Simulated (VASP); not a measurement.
# CaGe2Pd2 (I4/mmm) in VASP: further runs

One crystal, CaGe2Pd2, is run at these levels: PBEsol; tasks: single point.

Everything below comes from runs of VASP 6.6.1. Logs are shortened: lines on timing, memory, paths and dates and some standing lists are left out, and cuts for length are marked.

## Step 1: The structure

Symmetry: I4/mmm, No. 139, tetragonal system. Conventional cell: a = 4.394 Å, b = 4.394 Å, c = 10.310 Å, α = 90.00°, β = 90.00°, γ = 90.00°. Ca (site symmetry 4/mmm) has 8 Ge at 3.36 Å and 8 Pd at 3.39 Å as nearest neighbours. Ge (site symmetry 4mm) has 1 Ge at 2.55 Å and 4 Pd at 2.55 Å as nearest neighbours. Pd (site symmetry -4m2) has 4 Ge at 2.55 Å as nearest neighbours.

The cell is a database's computed one.

## Step 2: Single point, PBEsol

The input, INCAR:

```
PREC = Accurate
ENCUT = 520
EDIFF = 1E-6
ISMEAR = 1
SIGMA = 0.1
LREAL = F
LASPH = T
NELM = 100
ALGO = Normal
ISIF = 2
LWAVE = F
LCHARG = T
GGA = PS
LELF = T
LVHAR = T
NBANDS = 37
```

The input, KPOINTS:

```
regular mesh
0
Gamma
  9 9 9
```

The input, POSCAR:

```
CaGe2Pd2
1.0
   -2.1968373949      2.1968373949      5.1552164696
    2.1968373949     -2.1968373949      5.1552164696
    2.1968373949      2.1968373949     -5.1552164696
Ca Ge Pd
1 2 2
Direct
    0.0000000000      0.0000000000      0.0000000000
    0.3762140000      0.3762140000      0.0000000000
    0.6237860000      0.6237860000      0.0000000000
    0.7500000000      0.2500000000      0.5000000000
    0.2500000000      0.7500000000      0.5000000000
```

Potentials or basis: VASP PAW PBE potentials, release 64 (Ca_sv, Ge_d, Pd).

Run with:

```console
cat potpaw_PBE.64/Ca_sv/POTCAR potpaw_PBE.64/Ge_d/POTCAR potpaw_PBE.64/Pd/POTCAR > POTCAR
mpirun -np 1 vasp_std > vasp.out
```

OUTCAR:

```text
PREC = Accurate
   ENCUT = 520
   EDIFF = 1E-6
   ISMEAR = 1
   LREAL = F
   LASPH = T
   NELM = 100
   ISIF = 2
   GGA = PS

 ion  position               nearest neighbor table
   1  0.000  0.000  0.000-
   2  0.376  0.376  0.000-   3 2.55   4 2.55   5 2.55   5 2.55   4 2.55
   3  0.624  0.624  0.000-   2 2.55   4 2.55   5 2.55   4 2.55   5 2.55
   4  0.750  0.250  0.500-   2 2.55   3 2.55   2 2.55   3 2.55   5 3.11   5 3.11   5 3.11   5 3.11

   5  0.250  0.750  0.500-   2 2.55   3 2.55   2 2.55   3 2.55   4 3.11   4 3.11   4 3.11   4 3.11

  LATTYP: Found a body centered tetragonal cell.
 ALAT       =     4.3936747898
 C/A-ratio  =     2.3466536402

  Lattice vectors:

 A1 = (  -2.1968373949,   2.1968373949,   5.1552164696)
 A2 = (   2.1968373949,  -2.1968373949,   5.1552164696)
 A3 = (   2.1968373949,   2.1968373949,  -5.1552164696)

Analysis of symmetry for initial positions (statically):
=====================================================================
 Subroutine PRICEL returns:
 Original cell was already a primitive cell.

 Routine SETGRP: Setting up the symmetry group for a
 body centered tetragonal supercell.

 Subroutine GETGRP returns: Found 16 space group operations
 (whereof 16 operations were pure point group operations)
 out of a pool of 16 trial point group operations.

The static configuration has the point symmetry D_4h.

Analysis of symmetry for dynamics (positions and initial velocities):
=====================================================================
 Subroutine PRICEL returns:
 Original cell was already a primitive cell.

 Routine SETGRP: Setting up the symmetry group for a
 body centered tetragonal supercell.

 Subroutine GETGRP returns: Found 16 space group operations
 (whereof 16 operations were pure point group operations)
 out of a pool of 16 trial point group operations.

The dynamic configuration has the point symmetry D_4h.

 Subroutine INISYM returns: Found 16 space group operations
 (whereof 16 operations are pure point group operations),
 and found     1 'primitive' translations

----------------------------------------------------------------------------------------

                                     Primitive cell

  volume of cell :      99.5182

  direct lattice vectors                    reciprocal lattice vectors
    -2.196837395  2.196837395  5.155216470     0.000000000  0.227599913  0.096989138
     2.196837395 -2.196837395  5.155216470     0.227599913  0.000000000  0.096989138
     2.196837395  2.196837395 -5.155216470     0.227599913  0.227599913  0.000000000

  length of vectors
     6.019007055  6.019007055  6.019007055     0.247403745  0.247403745  0.321874884

  position of ions in fractional coordinates (direct lattice)
     0.000000000  0.000000000  0.000000000
     0.376214000  0.376214000  0.000000000
     0.623786000  0.623786000  0.000000000
     0.750000000  0.250000000  0.500000000
     0.250000000  0.750000000  0.500000000

  ion indices of the primitive-cell ions
   primitive index   ion index
                 1           1
                 2           2
                 3           3
                 4           4
                 5           5

----------------------------------------------------------------------------------------

 KPOINTS: regular mesh

Automatic generation of k-mesh.
 Grid dimensions read from file:
 generate k-points for:    9    9    9

 Generating k-lattice:

  Cartesian coordinates                     Fractional coordinates (reciprocal lattice)
     0.000000000  0.025288879  0.010776571     0.111111111 -0.000000000  0.000000000
     0.025288879  0.000000000  0.010776571    -0.000000000  0.111111111  0.000000000
     0.025288879  0.025288879  0.000000000     0.000000000  0.000000000  0.111111111

  Length of vectors
     0.027489305  0.027489305  0.035763876

  Shift w.r.t. Gamma in fractional coordinates (k-lattice)
     0.000000000  0.000000000  0.000000000

 Subroutine IBZKPT returns following result:
 ===========================================

 Found     75 irreducible k-points:

 Following reciprocal coordinates:
            Coordinates               Weight
  0.000000  0.000000  0.000000      1.000000
  0.111111  0.000000 -0.000000      8.000000
  0.222222  0.000000  0.000000      8.000000
  0.333333  0.000000 -0.000000      8.000000
  0.444444  0.000000  0.000000      8.000000
  0.111111  0.111111 -0.000000      8.000000
[... 16 lines left out ...]
 -0.333333  0.333333  0.000000      4.000000
  0.444444  0.444444  0.000000      8.000000
 [... further k-points ...]
   k-points           NKPTS =     75   k-points in BZ     NKDIM =     75   number of bands    NBANDS=     37
   number of dos      NEDOS =    301   number of ions     NIONS =      5
   total plane-waves  NPLWV = 110592
   dimension x,y,z NGX =    48 NGY =   48 NGZ =   48
   dimension x,y,z NGXF=    96 NGYF=   96 NGZF=   96
   ions per type =               1   2   2
   NGX,Y,Z   is equivalent  to a cutoff of  13.26, 13.26, 13.26 a.u.
   NGXF,Y,Z  is equivalent  to a cutoff of  26.52, 26.52, 26.52 a.u.
 SYSTEM =  unknown system
   PREC   = accura    normal or accurate (medium, high low for compatibility)
   ISTART =      0    job   : 0-new  1-cont  2-samecut
   ICHARG =      2    charge: 1-file 2-atom 10-const
   ISPIN  =      1    spin polarized calculation?
   LNONCOLLINEAR =      F non collinear calculations
   LSORBIT =      F    spin-orbit coupling
   LASPH  =      T    aspherical Exc in radial PAW
   ENCUT  =  520.0 eV  38.22 Ry    6.18 a.u.  11.19 11.19 11.19*2*pi/ulx,y,z
   NELM   =    100;   NELMIN=  2; NELMDL= -5     # of ELM steps
   EDIFF  = 0.1E-05   stopping-criterion for ELM
   LREAL  =      F    real-space projection
   EDIFFG = 0.1E-04   stopping-criterion for IOM
   NSW    =      0    number of steps for IOM
   IBRION =     -1    ionic relax: 0-MD 1-quasi-New 2-CG
   NFREE  =      0    steps in history (QN), initial steepest desc. (CG)
   ISIF   =      2    stress and relaxation
   ISYM   =      2    0-nonsym 1-usesym 2-fastsym
   POTIM  = 0.5000    time-step for ionic-motion
   TEBEG  =    0.0;   TEEND  =   0.0 temperature during run
   PSTRESS=    0.0 pullay stress
   NELECT =      58.0000    total number of electrons
   NUPDOWN=      -1.0000    fix difference up-down
   EMIN   =  10.00;   EMAX   =-10.00  energy-range for DOS
   EFERMI =   0.00;   METHOD = LEGACY
   ISMEAR =     1;   SIGMA  =   0.10  broadening in eV -4-tet -1-fermi 0-gaus
   EFERMI_NEDOS =   21; number of points for ismear=-14 and -15
   IALGO  =     38    algorithm
   IMIX   =      4    mixing-type and parameters
     AMIX     =   0.40;   BMIX     =  1.00
     AMIX_MAG =   1.60;   BMIX_MAG =  1.00
  volume/ion in A,a.u.               =      19.90       134.32
  Fermi-wavevector in a.u.,A,eV,Ry     =   1.367466  2.584136 25.442401  1.869964
  Thomas-Fermi vector in A             =   2.493516
   LORBIT       =      0    0 simple, 1 ext, 2 COOP (PROOUT), +10 PAW based schemes
   GGA     = PS    functional components
   LHFCALC =     F    Hartree Fock is set to
   AEXX    =    0.0000 exact exchange contribution
   IVDW    =     0    specifies the selected vdW correction
   LEPSILON=     F    determine dielectric tensor
   LRPA    =     F    only Hartree local field effects (RPA)
 non-spin polarized calculation
 Methfessel and Paxton  Order N= 1 SIGMA  =   0.10
  energy-cutoff  :      520.00
  volume of cell :       99.52
 maximum number of plane-waves:      2703
 NGX is ok and might be reduce to    48
   NGX = 23   NGY = 23   NGZ = 23

 number of electron      57.9999997 magnetization

 Free energy of the ion-electron system (eV)
  ---------------------------------------------------
  ext. energy  EPLUGINS =         0.00000000
  ---------------------------------------------------
  free energy    TOTEN  =       -27.46364013 eV

  energy without entropy =      -27.46287229  energy(sigma->0) =      -27.46338418

 E-fermi :   6.1866     XC(G=0): -11.0810

 val. band max:        6.1851341751   @ k =   0.1111   0.1111   0.1111
 cond. band min:       6.1961794502   @ k =  -0.3333  -0.3333   0.2222
 fundamental gap:      0.0110452751
 Fermi energy:         6.1865988562

 k-point     1 :       0.0000    0.0000    0.0000
  band No.  band energies     occupation
      1     -34.7498      2.00000
      2     -18.2371      2.00000
      3     -18.1752      2.00000
      4     -18.1752      2.00000
      5     -18.1256      2.00000
      6     -18.1196      2.00000
[... 29 lines left out ...]
     36      10.5297      0.00000
     37      10.6721      0.00000

 k-point     2 :       0.1111    0.0000   -0.0000
  band No.  band energies     occupation
      1     -34.7497      2.00000
      2     -18.2371      2.00000
      3     -18.1756      2.00000
      4     -18.1753      2.00000
      5     -18.1256      2.00000
      6     -18.1194      2.00000
[... 29 lines left out ...]
     36      10.5206      0.00000
     37      10.8711      0.00000

 k-point     3 :       0.2222    0.0000    0.0000
  band No.  band energies     occupation
      1     -34.7493      2.00000
      2     -18.2372      2.00000
      3     -18.1766      2.00000
      4     -18.1755      2.00000
      5     -18.1256      2.00000
      6     -18.1188      2.00000
[... 29 lines left out ...]
     36      10.7697      0.00000
     37      10.9214      0.00000

 k-point     4 :       0.3333    0.0000   -0.0000
  band No.  band energies     occupation
      1     -34.7490      2.00000
      2     -18.2372      2.00000
      3     -18.1776      2.00000
      4     -18.1757      2.00000
      5     -18.1256      2.00000
      6     -18.1181      2.00000
[... 29 lines left out ...]
     36      10.8422      0.00000
     37      11.1883      0.00000
[... 683 lines left out ...]
      1     -34.7480      2.00000
      2     -18.2370      2.00000
      3     -18.1800      2.00000
      4     -18.1774      2.00000
      5     -18.1245      2.00000
      6     -18.1170      2.00000
[... 29 lines left out ...]
     36      10.6052      0.00000
     37      11.2163      0.00000

 k-point    23 :      -0.3333    0.3333    0.0000
  band No.  band energies     occupation
      1     -34.7482      2.00000
      2     -18.2370      2.00000
      3     -18.1792      2.00000
      4     -18.1771      2.00000
      5     -18.1246      2.00000
      6     -18.1175      2.00000
[... 29 lines left out ...]
     36      10.5773      0.00000
     37      11.1460      0.00000

 k-point    24 :       0.4444    0.4444    0.0000
  band No.  band energies     occupation
      1     -34.7478      2.00000
      2     -18.2370      2.00000
      3     -18.1809      2.00000
      4     -18.1777      2.00000
      5     -18.1243      2.00000
      6     -18.1165      2.00000
[... 29 lines left out ...]
     36      10.7966      0.00000
     37      11.1743      0.00000

 [... further k-points ...]

------------------------ aborting loop because EDIFF is reached ----------------------------------------

  FORCE on cell =-STRESS in cart. coord.  units (eV):
  Direction    XX          YY          ZZ          XY          YZ          ZX
  --------------------------------------------------------------------------------------
  -------------------------------------------------------------------------------------
  Total       -4.5045425     -4.5045425     -4.0253465      0.0000000      0.0000000      0.0000000
  in kB      -72.5201258    -72.5201258    -64.8053906      0.0000000      0.0000000      0.0000000
  external PRESSURE =     -69.9485474 kB  Pullay stress =       0.0000000 kB

 VOLUME and BASIS-vectors are now :
 -----------------------------------------------------------------------------
  energy-cutoff  :      520.00
  volume of cell :       99.52
      direct lattice vectors                 reciprocal lattice vectors
    -2.196837395  2.196837395  5.155216470     0.000000000  0.227599913  0.096989138
     2.196837395 -2.196837395  5.155216470     0.227599913  0.000000000  0.096989138
     2.196837395  2.196837395 -5.155216470     0.227599913  0.227599913  0.000000000

 POSITION                                       TOTAL-FORCE (eV/Angst)
 -----------------------------------------------------------------------------------
      0.00000      0.00000      0.00000         0.000000      0.000000      0.000000
      0.00000      0.00000      3.87893        -0.000000     -0.000000     -0.452588
      0.00000      0.00000      6.43150        -0.000000     -0.000000      0.452588
      0.00000      2.19684      2.57761         0.000000      0.000000      0.000000
      2.19684      0.00000      2.57761         0.000000      0.000000      0.000000
 -----------------------------------------------------------------------------------
    total drift:                                0.000000     -0.000000      0.000000

  FREE ENERGIE OF THE ION-ELECTRON SYSTEM (eV)
  ---------------------------------------------------
  free  energy   TOTEN  =       -27.4636401325 eV

  energy  without entropy=      -27.4628722875  energy(sigma->0) =      -27.46338418
```

It took 6.8 min on 1 thread of Intel Xeon 6975P-C, shared host; peak memory 0.51 GiB.

Results:

```yaml
Free_energy: -27.4636 eV
Pressure: -7.0 GPa
Largest_force: 0.453 eV/Å
Band_gap_on_the_k_mesh: none (metal or under the smearing width)
```

Forces in eV/Å, atoms in the order of the input:
```
Ca   0.000  0.000  0.000
Ge   0.000  0.000 -0.453
Ge   0.000  0.000  0.453
Pd   0.000  0.000  0.000
Pd   0.000  0.000  0.000
```

Caveat: the PAW data sets were made with another functional, which shifts forces and pressure a little.

## Step 3: Single point, PBEsol

This run uses another cell than the first one, of 19.53 Å³/atom, 0.981 times its volume.

The input, INCAR:

```
SYSTEM = CaGe2Pd2
PREC = Accurate
ENCUT = 520
EDIFF = 1E-6
ISMEAR = 1
SIGMA = 0.1
LREAL = .FALSE.
LASPH = .TRUE.
NELM = 100
ALGO = Normal
ISIF = 2
LWAVE = .FALSE.
LCHARG = .FALSE.
GGA = PS
NBANDS = 37
```

The input, KPOINTS:

```
regular mesh
0
G
  9 9 9
  0 0 0
```

POSCAR, as its differences from that of step 2:

```diff
@@ -2,5 +2,5 @@
 1.0
-   -2.1968373949      2.1968373949      5.1552164696
-    2.1968373949     -2.1968373949      5.1552164696
-    2.1968373949      2.1968373949     -5.1552164696
+   -2.1829329883      2.1829329883      5.1225876432
+    2.1829329883     -2.1829329883      5.1225876432
+    2.1829329883      2.1829329883     -5.1225876432
 Ca Ge Pd
```

Potentials or basis: VASP PAW PBE potentials, release 64 (Ca_sv, Ge_d, Pd).

Run with:

```console
cat potpaw_PBE.64/Ca_sv/POTCAR potpaw_PBE.64/Ge_d/POTCAR potpaw_PBE.64/Pd/POTCAR > POTCAR
mpirun -np 1 vasp_std > vasp.out
```

Wall time 8.2 min (1 thread of Intel Xeon 6975P-C, shared host); peak memory 0.5 GiB.

It converged, with:

```
Free energy            : -27.5363 eV
Pressure               : -5.5 GPa
Largest force          : 0.353 eV/Å
Band gap on the k mesh : none (metal or under the smearing width)
```

Forces on the atoms (eV/Å):
```
Ca   0.000  0.000  0.000
Ge   0.000  0.000 -0.353
Ge   0.000  0.000  0.353
Pd   0.000  0.000  0.000
Pd   0.000  0.000  0.000
```

Stress tensor (GPa, compression positive):
```
-5.78  0.00  0.00
 0.00 -5.78  0.00
 0.00  0.00 -5.03
```

Levels at points of the mesh, in eV from the Fermi level:
| k point | band 26 | band 27 | band 28 | band 29 | band 30 | band 31 | band 32 | band 33 |
| --- | --- | --- | --- | --- | --- | --- | --- | --- |
| (0.00, 0.00, 0.00) | -1.90 | -1.40 | -0.59 | -0.59 | 1.11 | 1.74 | 1.74 | 2.80 |

Caveat: the PAW data sets were made with another functional, which shifts forces and pressure a little.
